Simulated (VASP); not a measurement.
# MgCd in VASP: further runs, part 2 of 2

VASP 6.6.1. Earlier steps stand in the parts before.

### 3 Single point, PBEsol

INCAR

```
PREC = Accurate
ENCUT = 520
EDIFF = 1E-6
ISMEAR = 1
SIGMA = 0.1
LREAL = F
LASPH = T
NELM = 100
ALGO = Normal
ISIF = 2
LWAVE = F
LCHARG = F
LDIPOL = T
IDIPOL = 3
DIPOL = 0.5 0.5 0.500
GGA = PS
NBANDS = 22
```

KPOINTS

```
regular mesh
0
Gamma
  6 6 1
```

POSCAR

```
MgCd
1.0
    5.1644170000      0.0000000000      0.0000000000
    4.1575029879      3.0637186320      0.0000000000
    0.0000000000      0.0000000000     18.1132117481
Mg Cd
2 2
Direct
    0.7229960670      0.7229960670      0.4621527479
    0.1689882009      0.1689882009      0.6135417563
    0.0000000000      0.0000000000      0.3864582437
    0.4459921339      0.4459921339      0.5378472521
```

Potentials or basis: VASP PAW PBE potentials, release 64 (Mg, Cd).

The run is started by

```console
cat potpaw_PBE.64/Mg/POTCAR potpaw_PBE.64/Cd/POTCAR > POTCAR
mpirun -np 1 vasp_std > vasp.out
```

OUTCAR:

```text
PREC = Accurate
   ENCUT = 520
   EDIFF = 1E-6
   ISMEAR = 1
   LREAL = F
   LASPH = T
   NELM = 100
   ISIF = 2
   GGA = PS

 ion  position               nearest neighbor table
   1  0.723  0.723  0.462-   4 3.04   4 3.04   3 3.04   3 3.04   3 3.04   4 3.04   2 3.22   2 3.22

   2  0.169  0.169  0.614-   4 3.04   4 3.04   4 3.04   1 3.22   1 3.22
   3  0.000  0.000  0.386-   1 3.04   1 3.04   1 3.04   4 3.22   4 3.22
   4  0.446  0.446  0.538-   1 3.04   1 3.04   2 3.04   2 3.04   2 3.04   1 3.04   3 3.22   3 3.22

  LATTYP: Found a base centered orthorhombic cell.
 ALAT       =     3.2249415008
 B/A-ratio  =     3.0426814952
 C/A-ratio  =     5.6166016479

  Lattice vectors:

 A1 = (  -4.1575029879,  -3.0637186320,   0.0000000000)
 A2 = (   5.1644170000,   0.0000000000,   0.0000000000)
 A3 = (   0.0000000000,   0.0000000000,  18.1132117481)

Analysis of symmetry for initial positions (statically):
=====================================================================
 Subroutine PRICEL returns:
 Original cell was already a primitive cell.

 Routine SETGRP: Setting up the symmetry group for a
 base centered orthorhombic supercell.

 Subroutine GETGRP returns: Found  2 space group operations
 (whereof  2 operations were pure point group operations)
 out of a pool of  8 trial point group operations.

The static configuration has the point symmetry C_1h.

Analysis of symmetry for dynamics (positions and initial velocities):
=====================================================================
 Subroutine PRICEL returns:
 Original cell was already a primitive cell.

 Routine SETGRP: Setting up the symmetry group for a
 base centered orthorhombic supercell.

 Subroutine GETGRP returns: Found  2 space group operations
 (whereof  2 operations were pure point group operations)
 out of a pool of  8 trial point group operations.

The dynamic configuration has the point symmetry C_1h.

 Subroutine INISYM returns: Found  2 space group operations
 (whereof  2 operations are pure point group operations),
 and found     1 'primitive' translations

----------------------------------------------------------------------------------------

                                     Primitive cell

  volume of cell :     286.5930

  direct lattice vectors                    reciprocal lattice vectors
     5.164417000  0.000000000  0.000000000     0.193632699 -0.262761898  0.000000000
     4.157502988  3.063718632  0.000000000     0.000000000  0.326400731  0.000000000
     0.000000000  0.000000000 18.113211748     0.000000000  0.000000000  0.055208321

  length of vectors
     5.164417000  5.164417000 18.113211748     0.326400731  0.326400731  0.055208321

  position of ions in fractional coordinates (direct lattice)
     0.722996067  0.722996067  0.462152748
     0.168988201  0.168988201  0.613541756
     0.000000000  0.000000000  0.386458244
     0.445992134  0.445992134  0.537847252

  ion indices of the primitive-cell ions
   primitive index   ion index
                 1           1
                 2           2
                 3           3
                 4           4

----------------------------------------------------------------------------------------
[... 37 lines left out ...]
  0.500000  0.333333  0.000000      4.000000
 -0.333333  0.333333  0.000000      2.000000
  0.500000  0.500000  0.000000      1.000000
   k-points           NKPTS =     13   k-points in BZ     NKDIM =     13   number of bands    NBANDS=     22
   number of dos      NEDOS =    301   number of ions     NIONS =      4
   total plane-waves  NPLWV = 224000
   dimension x,y,z NGX =    40 NGY =   40 NGZ =  140
   dimension x,y,z NGXF=    80 NGYF=   80 NGZF=  280
   ions per type =               2   2
   NGX,Y,Z   is equivalent  to a cutoff of  12.88, 12.88, 12.85 a.u.
   NGXF,Y,Z  is equivalent  to a cutoff of  25.75, 25.75, 25.70 a.u.
 SYSTEM =  unknown system
   PREC   = accura    normal or accurate (medium, high low for compatibility)
   ISTART =      0    job   : 0-new  1-cont  2-samecut
   ICHARG =      2    charge: 1-file 2-atom 10-const
   ISPIN  =      1    spin polarized calculation?
   LNONCOLLINEAR =      F non collinear calculations
   LSORBIT =      F    spin-orbit coupling
   LASPH  =      T    aspherical Exc in radial PAW
   ENCUT  =  520.0 eV  38.22 Ry    6.18 a.u.   9.60  9.60 33.68*2*pi/ulx,y,z
   NELM   =    100;   NELMIN=  2; NELMDL= -5     # of ELM steps
   EDIFF  = 0.1E-05   stopping-criterion for ELM
   LREAL  =      F    real-space projection
   EDIFFG = 0.1E-04   stopping-criterion for IOM
   NSW    =      0    number of steps for IOM
   IBRION =     -1    ionic relax: 0-MD 1-quasi-New 2-CG
   NFREE  =      0    steps in history (QN), initial steepest desc. (CG)
   ISIF   =      2    stress and relaxation
   ISYM   =      2    0-nonsym 1-usesym 2-fastsym
   POTIM  = 0.5000    time-step for ionic-motion
   TEBEG  =    0.0;   TEEND  =   0.0 temperature during run
   PSTRESS=    0.0 pullay stress
   NELECT =      28.0000    total number of electrons
   NUPDOWN=      -1.0000    fix difference up-down
   EMIN   =  10.00;   EMAX   =-10.00  energy-range for DOS
   EFERMI =   0.00;   METHOD = LEGACY
   ISMEAR =     1;   SIGMA  =   0.10  broadening in eV -4-tet -1-fermi 0-gaus
   EFERMI_NEDOS =   21; number of points for ismear=-14 and -15
   IALGO  =     38    algorithm
   IMIX   =      4    mixing-type and parameters
     AMIX     =   0.40;   BMIX     =  1.00
     AMIX_MAG =   1.60;   BMIX_MAG =  1.00
  volume/ion in A,a.u.               =      71.65       483.51
  Fermi-wavevector in a.u.,A,eV,Ry     =   0.754002  1.424857  7.735164  0.568518
  Thomas-Fermi vector in A             =   1.851570
   LORBIT       =      0    0 simple, 1 ext, 2 COOP (PROOUT), +10 PAW based schemes
   GGA     = PS    functional components
   LHFCALC =     F    Hartree Fock is set to
   AEXX    =    0.0000 exact exchange contribution
   IVDW    =     0    specifies the selected vdW correction
   LEPSILON=     F    determine dielectric tensor
   LRPA    =     F    only Hartree local field effects (RPA)
 non-spin polarized calculation
 Methfessel and Paxton  Order N= 1 SIGMA  =   0.10
  energy-cutoff  :      520.00
  volume of cell :      286.59
 maximum number of plane-waves:      7774
 NGX is ok and might be reduce to    40
   NGX = 19   NGY = 19   NGZ = 67

 number of electron      28.0000002 magnetization

 dipolmoment           0.000000      0.000000     -0.043643 electrons x Angstroem

 Free energy of the ion-electron system (eV)
  ---------------------------------------------------
  ext. energy  EPLUGINS =         0.00000000
  ---------------------------------------------------
  free energy    TOTEN  =        -4.42149373 eV

  energy without entropy =       -4.41306374  energy(sigma->0) =       -4.41868374

 E-fermi :  -1.7452     XC(G=0):  -4.1145

 val. band max:       -1.7624342567   @ k =   0.5000   0.3333   0.0000
 cond. band min:      -1.6965070184   @ k =   0.3333   0.1667   0.0000
 fundamental gap:      0.0659272383
 Fermi energy:        -1.7451883333

 k-point     1 :       0.0000    0.0000    0.0000
  band No.  band energies     occupation
      1     -10.9203      2.00000
      2     -10.7103      2.00000
      3     -10.6389      2.00000
      4     -10.5734      2.00000
      5     -10.4188      2.00000
      6     -10.3656      2.00000
[... 314 lines left out ...]
     21       4.0243      0.00000
     22       4.1255      0.00000

------------------------ aborting loop because EDIFF is reached ----------------------------------------

 vacuum level on the upper side and lower side of the slab       (xc-potential included)        -0.700        -0.181

  FORCE on cell =-STRESS in cart. coord.  units (eV):
  Direction    XX          YY          ZZ          XY          YZ          ZX
  --------------------------------------------------------------------------------------
  -------------------------------------------------------------------------------------
  Total       -1.7635139     -2.2245977     -0.4901385      0.1698893     -0.0067588     -0.0205650
  in kB       -9.8587948    -12.4364496     -2.7400832      0.9497539     -0.0377848     -0.1149674
  external PRESSURE =      -8.3451092 kB  Pullay stress =       0.0000000 kB

 VOLUME and BASIS-vectors are now :
 -----------------------------------------------------------------------------
  energy-cutoff  :      520.00
  volume of cell :      286.59
      direct lattice vectors                 reciprocal lattice vectors
     5.164417000  0.000000000  0.000000000     0.193632699 -0.262761898  0.000000000
     4.157502988  3.063718632  0.000000000     0.000000000  0.326400731  0.000000000
     0.000000000  0.000000000 18.113211748     0.000000000  0.000000000  0.055208321

 POSITION                                       TOTAL-FORCE (eV/Angst)
 -----------------------------------------------------------------------------------
      6.73971      2.21506      8.37107         0.062157      0.020428     -0.059051
      1.57529      0.51773     11.11321         0.047897      0.015742     -0.176561
      0.00000      0.00000      7.00000         0.000299      0.000098      0.117156
      4.15750      1.36639      9.74214        -0.110353     -0.036268      0.118456
 -----------------------------------------------------------------------------------
    total drift:                               -0.000439     -0.000144      0.000481

  FREE ENERGIE OF THE ION-ELECTRON SYSTEM (eV)
  ---------------------------------------------------
  free  energy   TOTEN  =        -4.4214937322 eV

  energy  without entropy=       -4.4130637412  energy(sigma->0) =       -4.41868374

 vacuum level on the upper side and lower side of the slab         1.370         1.908
```

stdout:

```text
POSCAR found type information on POSCAR MgCd
 POSCAR found :  2 types and       4 ions
 scaLAPACK will be used
 -----------------------------------------------------------------------------
|                                                                             |
|                                                                             |
|     You enforced a specific xc type in the INCAR file but a different       |
|     I HOPE YOU KNOW WHAT YOU ARE DOING!                                     |
|                                                                             |
 -----------------------------------------------------------------------------

 LDA part: xc-table for (Slater+PW92), standard interpolation
 POSCAR, INCAR and KPOINTS ok, starting setup
 FFT: planning ... GRIDC
 FFT: planning ... GRID_SOFT
 FFT: planning ... GRID
 WAVECAR not read
 entering main loop
```

Run time: 1.7 min. Hardware: 1 thread of Intel Xeon Platinum 8488C (Sapphire Rapids), shared host; peak memory 0.52 GiB.

What came out:

- Free energy: -4.4215 eV
- Largest force: 0.184 eV/Å
- Band gap on the k mesh: none (metal or under the smearing width)

Forces in eV/Å, atoms in the order of the input:
```
Mg   0.062  0.020 -0.059
Mg   0.048  0.016 -0.177
Cd   0.000  0.000  0.117
Cd  -0.110 -0.036  0.118
```

Caveat: the PAW data sets were made with another functional, which shifts forces and pressure a little.
